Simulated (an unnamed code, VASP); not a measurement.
# H3C2N (liquid acetonitrile at 300 K): VASP beside the unnamed code

Wanted: the spread between two codes on one cell, functional and k mesh. Of the first pair: The cell is taken from a series of runs on this material, whose earlier steps may have relaxed, scaled, displaced or heated it; both programs get it as it stands.

Main program and level: unnamed code; plane waves, with VASP 6.6.1 beside it; PBE with D3(BJ).

### 1. The starting structure

The cell holds 138 atoms: 46 C, 23 N and 69 H. Cell: a = 11.803 Å, b = 11.277 Å, c = 12.235 Å, α = 87.6°, β = 92.0°, γ = 92.0°. As first built, before any earlier steps moved the atoms or strained the cell (in the runner's words): 23 acetonitrile placed at random, at 0.78 g/cm^3; overlaps pushed apart, then 10 ps at 450 K with MMFF94 bonds, angles, torsions, charges and radii (Halgren, J. Comput. Chem. 17, 490 (1996)) in harmonic and 12-6 forms. Snapshot after 20 ps at 300 K and fixed volume.

### 2. The unnamed code: single point, PBE with D3(BJ), pair 1

The unnamed code runs on its default PAW (the set named soft_2) files.

A single point takes one fixed geometry, so differences don't come from the geometry; what else differs is listed under the comparison.

input.yaml

```yaml
crystal:
  lattice:
    - [11.79897, -0.19803, -0.21263]
    - [-0.19803, 11.27273, 0.24464]
    - [-0.21263, 0.24464, 12.23038]
  atoms:
    - { symbol: C, position: [0.22533, 0.43967, 0.10251] }
    - { symbol: C, position: [0.23418, 0.32722, 0.05137] }
    - { symbol: "N", position: [0.24272, 0.23684, 0.01059] }
    - { symbol: H, position: [0.30205, 0.45886, 0.15303] }
    - { symbol: H, position: [0.21508, 0.51128, 0.03991] }
    - { symbol: H, position: [0.15071, 0.43746, 0.1537] }
    - { symbol: C, position: [0.70933, 0.00586, 0.92471] }
    - { symbol: C, position: [0.70173, 0.91516, 0.84443] }
    - { symbol: "N", position: [0.69646, 0.84233, 0.77976] }
    - { symbol: H, position: [0.6368, 0.99772, 0.97862] }
    - { symbol: H, position: [0.78801, 0.99628, 0.9743] }
    - { symbol: H, position: [0.71075, 0.09395, 0.88311] }
    - { symbol: C, position: [0.70722, 0.54135, 0.2444] }
    - { symbol: C, position: [0.5858, 0.52062, 0.24338] }
    - { symbol: "N", position: [0.48787, 0.50481, 0.24236] }
    - { symbol: H, position: [0.74959, 0.45638, 0.25312] }
    - { symbol: H, position: [0.73273, 0.58899, 0.16867] }
    - { symbol: H, position: [0.73325, 0.59544, 0.31405] }
    - { symbol: C, position: [0.79453, 0.97051, 0.24987] }
    - { symbol: C, position: [0.73472, 0.88498, 0.32026] }
    - { symbol: "N", position: [0.68729, 0.81718, 0.37803] }
    - { symbol: H, position: [0.83028, 0.92527, 0.18192] }
    - { symbol: H, position: [0.73541, 0.0367, 0.2162] }
    - { symbol: H, position: [0.86241, 0.01468, 0.29845] }
    - { symbol: C, position: [0.81672, 0.45493, 0.79667] }
    - { symbol: C, position: [0.91927, 0.43825, 0.86289] }
    - { symbol: "N", position: [0.00258, 0.42533, 0.91502] }
    - { symbol: H, position: [0.78849, 0.36949, 0.76317] }
    - { symbol: H, position: [0.74938, 0.48734, 0.84601] }
    - { symbol: H, position: [0.83426, 0.51873, 0.72867] }
    - { symbol: C, position: [0.01592, 0.6842, 0.38009] }
    - { symbol: C, position: [0.00166, 0.5956, 0.2983] }
    - { symbol: "N", position: [0.9901, 0.52355, 0.23335] }
    - { symbol: H, position: [0.94738, 0.74749, 0.37068] }
    - { symbol: H, position: [0.01267, 0.64042, 0.46192] }
    - { symbol: H, position: [0.0985, 0.73102, 0.3727] }
    - { symbol: C, position: [0.22111, 0.55516, 0.76833] }
    - { symbol: C, position: [0.12945, 0.53986, 0.68795] }
    - { symbol: "N", position: [0.05525, 0.5276, 0.62405] }
    - { symbol: H, position: [0.23601, 0.65023, 0.78141] }
    - { symbol: H, position: [0.19719, 0.50903, 0.84532] }
    - { symbol: H, position: [0.29867, 0.51731, 0.73999] }
    - { symbol: C, position: [0.2366, 0.06573, 0.56174] }
    - { symbol: C, position: [0.32106, 0.05498, 0.48036] }
    - { symbol: "N", position: [0.38845, 0.04625, 0.4144] }
    - { symbol: H, position: [0.23723, 0.98787, 0.6187] }
    - { symbol: H, position: [0.25595, 0.14657, 0.60679] }
    - { symbol: H, position: [0.15212, 0.07117, 0.52152] }
    - { symbol: C, position: [0.01416, 0.71518, 0.00026] }
    - { symbol: C, position: [0.90059, 0.73433, 0.03449] }
    - { symbol: "N", position: [0.80901, 0.74919, 0.06184] }
    - { symbol: H, position: [0.0335, 0.77409, 0.92925] }
    - { symbol: H, position: [0.07623, 0.73275, 0.06719] }
    - { symbol: H, position: [0.0205, 0.62224, 0.9784] }
    - { symbol: C, position: [0.46941, 0.25325, 0.83971] }
    - { symbol: C, position: [0.46351, 0.13938, 0.78942] }
    - { symbol: "N", position: [0.45752, 0.04739, 0.74967] }
    - { symbol: H, position: [0.4007, 0.25636, 0.89775] }
    - { symbol: H, position: [0.55099, 0.26706, 0.88428] }
    - { symbol: H, position: [0.45808, 0.3244, 0.7768] }
    - { symbol: C, position: [0.92725, 0.81629, 0.6287] }
    - { symbol: C, position: [0.94412, 0.91218, 0.54819] }
    - { symbol: "N", position: [0.95879, 0.98915, 0.48336] }
    - { symbol: H, position: [0.86156, 0.8384, 0.68529] }
    - { symbol: H, position: [0.89827, 0.73499, 0.58814] }
    - { symbol: H, position: [0.00757, 0.80088, 0.67439] }
    - { symbol: C, position: [0.49309, 0.21544, 0.2069] }
    - { symbol: C, position: [0.50175, 0.10278, 0.15612] }
    - { symbol: "N", position: [0.50985, 0.0124, 0.11518] }
    - { symbol: H, position: [0.41664, 0.21432, 0.25536] }
    - { symbol: H, position: [0.56763, 0.23146, 0.26135] }
    - { symbol: H, position: [0.48993, 0.28717, 0.14371] }
    - { symbol: C, position: [0.60015, 0.44073, 0.56601] }
    - { symbol: C, position: [0.69983, 0.51321, 0.53934] }
    - { symbol: "N", position: [0.78033, 0.57068, 0.51841] }
    - { symbol: H, position: [0.54176, 0.43596, 0.49455] }
    - { symbol: H, position: [0.62511, 0.35034, 0.59031] }
    - { symbol: H, position: [0.55683, 0.47796, 0.63408] }
    - { symbol: C, position: [0.64963, 0.04973, 0.55214] }
    - { symbol: C, position: [0.71716, 0.12061, 0.6273] }
    - { symbol: "N", position: [0.77028, 0.17916, 0.68761] }
    - { symbol: H, position: [0.68754, 0.96327, 0.54422] }
    - { symbol: H, position: [0.56393, 0.03616, 0.58309] }
    - { symbol: H, position: [0.64496, 0.09596, 0.4715] }
    - { symbol: C, position: [0.53072, 0.69025, 0.98688] }
    - { symbol: C, position: [0.52287, 0.61487, 0.89378] }
    - { symbol: "N", position: [0.51585, 0.55434, 0.8191] }
    - { symbol: H, position: [0.48805, 0.64617, 0.05658] }
    - { symbol: H, position: [0.62019, 0.70943, 0.01002] }
    - { symbol: H, position: [0.49032, 0.77475, 0.96597] }
    - { symbol: C, position: [0.14343, 0.01278, 0.23565] }
    - { symbol: C, position: [0.13722, 0.1337, 0.26944] }
    - { symbol: "N", position: [0.13205, 0.23063, 0.2969] }
    - { symbol: H, position: [0.10816, 0.95173, 0.29892] }
    - { symbol: H, position: [0.09544, 0.00184, 0.15786] }
    - { symbol: H, position: [0.23224, 0.99165, 0.2252] }
    - { symbol: C, position: [0.29039, 0.94383, 0.95815] }
    - { symbol: C, position: [0.2316, 0.8991, 0.86199] }
    - { symbol: "N", position: [0.18294, 0.8624, 0.78557] }
    - { symbol: H, position: [0.26336, 0.03381, 0.97346] }
    - { symbol: H, position: [0.27208, 0.88491, 0.02952] }
    - { symbol: H, position: [0.38209, 0.94857, 0.94666] }
    - { symbol: C, position: [0.47446, 0.77627, 0.61185] }
    - { symbol: C, position: [0.36383, 0.75776, 0.55914] }
    - { symbol: "N", position: [0.27538, 0.74332, 0.51593] }
    - { symbol: H, position: [0.49464, 0.70063, 0.66769] }
    - { symbol: H, position: [0.53985, 0.78614, 0.55008] }
    - { symbol: H, position: [0.4756, 0.85664, 0.6597] }
    - { symbol: C, position: [0.4325, 0.78996, 0.28548] }
    - { symbol: C, position: [0.32713, 0.75813, 0.2287] }
    - { symbol: "N", position: [0.24267, 0.7348, 0.18128] }
    - { symbol: H, position: [0.46058, 0.71577, 0.33908] }
    - { symbol: H, position: [0.4978, 0.81247, 0.22589] }
    - { symbol: H, position: [0.42161, 0.86833, 0.33402] }
    - { symbol: C, position: [0.89456, 0.26879, 0.12601] }
    - { symbol: C, position: [0.78717, 0.28707, 0.06799] }
    - { symbol: "N", position: [0.70064, 0.30201, 0.02187] }
    - { symbol: H, position: [0.88038, 0.21657, 0.20214] }
    - { symbol: H, position: [0.95145, 0.22177, 0.07516] }
    - { symbol: H, position: [0.93438, 0.35472, 0.14706] }
    - { symbol: C, position: [0.26171, 0.46673, 0.41649] }
    - { symbol: C, position: [0.29788, 0.40226, 0.51558] }
    - { symbol: "N", position: [0.32759, 0.35133, 0.59554] }
    - { symbol: H, position: [0.19378, 0.41578, 0.37417] }
    - { symbol: H, position: [0.23211, 0.55388, 0.43743] }
    - { symbol: H, position: [0.33313, 0.47983, 0.36148] }
    - { symbol: C, position: [0.93949, 0.30498, 0.47746] }
    - { symbol: C, position: [0.83323, 0.28154, 0.41877] }
    - { symbol: "N", position: [0.74825, 0.26227, 0.37065] }
    - { symbol: H, position: [0.94015, 0.39241, 0.51378] }
    - { symbol: H, position: [0.95114, 0.23606, 0.54242] }
    - { symbol: H, position: [0.00928, 0.30189, 0.42068] }
    - { symbol: C, position: [0.03974, 0.14419, 0.80442] }
    - { symbol: C, position: [0.01663, 0.07683, 0.90487] }
    - { symbol: "N", position: [0.99731, 0.02303, 0.98558] }
    - { symbol: H, position: [0.08927, 0.09079, 0.75174] }
    - { symbol: H, position: [0.95925, 0.16669, 0.76176] }
    - { symbol: H, position: [0.08783, 0.22613, 0.82377] }
kpoints:
  mp_grid: { grid: [1, 1, 1] }
hamiltonian:
  xc: pbe
  dispersion: d3bj
scf:
  occupations: { method: fixed }
output:
  forces: true
  stress: true
  populations: intrinsic
  dos:
    method: { smearing: { sigma: 0.15 } }
    de: 0.1
    projected: { site_lists: { C: [C], H: [H], "N": ["N"] } }
  eigenvalues: true
  write_density: true
  write_potential: true
  volumetric_format: npy
```

Started as:

```console
$ dft run input.yaml --threads 4 --pin off --max-ram 8192MiB --backend cpu --events-out ev --progress --plain --runs-dir out
```

Numbers of over 12 decimals in the logs are rounded to 6 here.

What it wrote:

```text
Engine: dft, aarch64-unknown-linux-gnu
Pseudopotentials: kind: paw
Pseudopotential: C, paw, valence charge 4, recommended cutoff 420 eV (normal), C.paw
Pseudopotential: N, paw, valence charge 5, recommended cutoff 420 eV (normal), N.paw
Pseudopotential: H, paw, valence charge 1, recommended cutoff 420 eV (normal), H.paw
Functional definition: PBE
  parameter kappa = 0.804
  parameter beta = 0.066725
  exchange = pbe_x(kappa = kappa, mu = beta*pi^2/3)
  correlation = pbe_c(beta = beta)
Crystal: 138 atoms, lattice volume = 1625.046 Å³
Basis set: ecut = 420 eV, 31757 PW (Γ), exchange–correlation on 160×160×180 points (8 copies of the dense FFT grid, shifted against one another)
Bands: 322, of which v1, the nominal top of the filled ones, is band 184 counted from 1 (183 counted from 0)
Symmetry: 1 space group operations
Space group: P1 (ITA 1), of the structure as read, at distance tolerance 1.2e-4 Å
k-points: 1
Non-local potential: C, projectors of the file, l = 0: 2, l = 1: 2, l = 2: 1
Non-local potential: N, projectors of the file, l = 0: 2, l = 1: 2, l = 2: 1
Non-local potential: H, projectors of the file, l = 0: 2, l = 1: 1
PAW form: soft (Blöchl's): semilocal exchange-correlation on the pseudo side does not see the compensation charge
PAW one-centre angular grid: C, 110 points (default); XC on 64 Gauss nodes
PAW one-centre angular grid: N, 110 points (default); XC on 64 Gauss nodes
PAW one-centre angular grid: H, 110 points (default); XC on 64 Gauss nodes
Initial density: superposition of atomic densities (neutral atoms: chi_scale 0, normalization atom), corrected by the library's trained network
Initial wavefunctions: pseudopotential atomic-orbital guess
Functional: x = pbe(κ = 0.804, μ = 0.219515), c = pbe(β = 0.066725)
SCF iter   1: F=—  HF=-21477.864534 eV  |F-HF|=—  |Δ(HF+E_count)|=         —  Δρ=3.47e-3  dr2=2.72e-1  ethr=1.77e-3  ⟨swp⟩=5.0  Hψ=1114  notcnv=0  defer=129
preconditioner: auto → Resta (q_TF=auto, 2.130 Å⁻¹)  ε∞=2.5  [insulator: Δε(μ)=6.707 eV  Ē_g=14.578 eV  n_scr=260 (ndim 8)  ℏωp=17.7 eV  f_vac=0.159  ε∞_Penn≈2.5]
SCF iter   2: F=—  HF=-21477.907449 eV  |F-HF|=—  |Δ(HF+E_count)|=   4.29e-2  Δρ=2.23e-3  dr2=7.66e-2  ethr=7.40e-5  ⟨swp⟩=2.0  Hψ=552  notcnv=0  defer=135
SCF iter   3: F=—  HF=-21477.912853 eV  |F-HF|=—  |Δ(HF+E_count)|=   5.40e-3  Δρ=8.64e-4  dr2=1.73e-2  ethr=2.08e-5  ⟨swp⟩=2.0  Hψ=382  notcnv=0  defer=136
SCF iter   4: F=—  HF=-21477.923072 eV  |F-HF|=—  |Δ(HF+E_count)|=   1.02e-2  Δρ=3.05e-4  dr2=2.50e-3  ethr=4.69e-6  ⟨swp⟩=4.0  Hψ=377  notcnv=0  defer=136
SCF iter   5: F=—  HF=-21477.923897 eV  |F-HF|=—  |Δ(HF+E_count)|=   8.25e-4  Δρ=1.16e-4  dr2=3.36e-4  ethr=6.78e-7  ⟨swp⟩=2.0  Hψ=379  notcnv=0  defer=136
SCF iter   6: F=—  HF=-21477.923883 eV  |F-HF|=—  |Δ(HF+E_count)|=   1.32e-5  Δρ=8.02e-5  dr2=1.28e-4  ethr=9.13e-8  ⟨swp⟩=2.0  Hψ=381  notcnv=0  defer=136
SCF iter   7: F=—  HF=-21477.923873 eV  |F-HF|=—  |Δ(HF+E_count)|=   1.07e-5  Δρ=1.67e-5  dr2=4.87e-6  ethr=3.49e-8  ⟨swp⟩=2.0  Hψ=372  notcnv=0  defer=134
SCF iter   8: F=—  HF=-21477.924269 eV  |F-HF|=—  |Δ(HF+E_count)|=   3.96e-4  Δρ=7.24e-6  dr2=1.06e-6  ethr=1.32e-9  ⟨swp⟩=2.0  Hψ=506  notcnv=0  defer=134
SCF iter   9: F=—  HF=-21477.924269 eV  |F-HF|=—  |Δ(HF+E_count)|=   1.56e-7  Δρ=4.43e-6  dr2=3.80e-7  ethr=2.89e-10  ⟨swp⟩=2.0  Hψ=381  notcnv=0  defer=134
SCF iter  10: F=-21477.924269 eV  HF=-21477.924269 eV  |F-HF|=1.73e-8  |Δ(HF+E_count)|=  6.55e-10  Δρ=1.01e-6  dr2=1.84e-8  ethr=2.72e-11  ⟨swp⟩=18.0  Hψ=2896  notcnv=0
SCF 1 converged in 10 iterations: F = -21477.924269 eV  dr2 = 1.84e-8
  greatest PAW one-centre occupation: 0.840 electrons in one spin orbital (limit 2), on the N atom at site 74 (counted from 0), in its partial waves of l = 0
SCF converged after 10 iterations
Free energy (F): -21477.924269 eV
Harris-Foulkes:  -21477.924269 eV  (|F-HF|=1.73e-8)
Internal energy: -21477.924269 eV  (E = F + TS)
E sigma→0 (E₀):  -21477.924269 eV
Fermi energy:    -2.905305 eV
--- Per-component energies (eV) ---
  E_band       = -2899.605631
  E_kinetic    = 7989.294872
  E_local      = -20555.768994  (includes V_loc(G=0)·N_el)
  E_nonlocal   = 2484.102505
  E_hartree    = 6590.084266
  E_xc         = -4143.042726
  E_vxc        = -5191.529445  (∫ρ·V_xc dr)
  E_paw        = -7539.649282  (= ΣΔE_a)
  E_vpaw       = -805.783300  (= ΣTr[D̂ρ^β])
  E_aug_tail   = -0.090222  (compensation charges beyond the density's cutoff)
  E_ewald      = -6295.295293
  E_disp       = -7.559397  (pairwise vdW)
  E_smearing   = -0.000000  (= −TS)
  E_closure    = 0.000000  (closes the sum)
  Σ components = -21477.924269   (vs F -21477.924269, Δ=0.00e0)
--- Forces (eV/Å), atoms counted from 1 ---
  atom   1  C     -0.00919688    -0.00773656    -0.00244986
  atom   2  C     -0.00506098     0.00211852     0.00095993
  atom   3  N      0.00596575     0.00063877    -0.00139804
[...]
atom  97  C     -0.00359961     0.00388964    -0.00837186
  atom  98  C      0.00741164     0.00660080     0.00449517
  atom  99  N     -0.00438055    -0.00423305    -0.00123354
  atom 100  H     -0.00141540    -0.00035935     0.00035945
  atom 101  H     -0.00247552    -0.00227704     0.00347589
  atom 102  H      0.00246437    -0.00173987    -0.00099726
  atom 103  C     -0.00785421     0.00452590    -0.00535036
  atom 104  C      0.00676415    -0.00300172     0.00350445
  atom 105  N      0.00266652     0.00276159     0.00036250
  atom 106  H      0.00006859    -0.00179803     0.00158682
  atom 107  H     -0.00084017     0.00016832    -0.00048518
  atom 108  H     -0.00114176    -0.00052065    -0.00091392
  atom 109  C      0.00471461    -0.00026078     0.00461081
  atom 110  C     -0.00962736    -0.00215476    -0.00083776
  atom 111  N      0.00865075     0.00460314     0.00367221
  atom 112  H     -0.00200253     0.00036874    -0.00222939
  atom 113  H      0.00211795     0.00188583    -0.00094621
  atom 114  H     -0.00032342    -0.00260684    -0.00411336
  atom 115  C     -0.00873612     0.00472981    -0.00016863
  atom 116  C     -0.00116696    -0.00606615    -0.00151781
  atom 117  N      0.00895715    -0.00053964     0.00386377
[...]
atom 131  H      0.00096832     0.00073580     0.00280307
  atom 132  H      0.00126697     0.00306191    -0.00066878
  atom 133  C     -0.00402644     0.00183289     0.00321422
  atom 134  C     -0.00301441     0.00337896     0.00540116
  atom 135  N      0.00272322    -0.00048119    -0.00431750
  atom 136  H      0.00008628    -0.00011187    -0.00232046
  atom 137  H      0.00096394    -0.00003934    -0.00170186
  atom 138  H      0.00201099    -0.00044040    -0.00027267
  max |Σ_I F_I| component: 1.43e-4 eV/Å
--- Stress (GPa, compression-positive) ---
       -0.012918       0.003892      -0.007627
        0.003893      -0.023232       0.008073
       -0.007627       0.008073      -0.009303
  P = ⅓ Tr σ = -0.0152 GPa (-0.152 kbar)
--- Band table (eV) ---
  k-point 0: bands = [... 180 lower, -3.0096, -2.9820, -2.9584, -2.9053, 3.7522, 3.7963, 3.8198, 3.8412, ... 134 higher]
--- intrinsic populations: 138 sites ---
  site symbol       q [e]
     0      C      4.5622
     1      C      3.8035
     2      N      5.3089
     3      H      0.7731
     4      H      0.7842
     5      H      0.7630
     6      C      4.5702
     7      C      3.8167
     8      N      5.3008
     9      H      0.7743
    10      H      0.7765
    11      H      0.7754
    12      C      4.5681
    13      C      3.8052
    14      N      5.3144
    15      H      0.7707
    16      H      0.7698
    17      H      0.7643
    18      C      4.5703
    19      C      3.8200
    20      N      5.2892
    21      H      0.7711
    22      H      0.7762
    23      H      0.7752
[...]
130      H      0.7749
   131      H      0.7709
   132      C      4.5735
   133      C      3.8065
   134      N      5.3015
   135      H      0.7784
   136      H      0.7682
   137      H      0.7615
  spilling = 0.000000 (of n_electrons = 368.000000)
```

Elapsed: 22 s, on 4 threads of Arm Neoverse V1, shared host; peak memory 1.8 GiB.

In the SCF lines HF is the Harris–Foulkes energy and dr2 the Hartree energy of the density residual, in eV; the loop may stop once dr2 is under the threshold and the program's other checks hold. Hψ counts applications of the Hamiltonian.

(Part 1 of 3 ends here.)

[Lines on the potential files, build, host, timing and source positions are cut from VASP's logs without a mark.]

[Logs are printed without paths, hosts, clocks, repeated set-up lines and the standing remarks that a program may print on its own settings, such as how far it seeks lower states.]

[Hosts, paths, dates, database ids (printed as entryN), source tags and the programs' standing remarks are cut or masked in the printed files.]

[VASP runs that did not converge can be left out without a line of their own.]

[The MMFF94 radii named for the starting cell were scaled by 0.96; in molecules described by MMFF94, hydrogen bound to N, O or S took a small fixed 12-6 site in their place.]
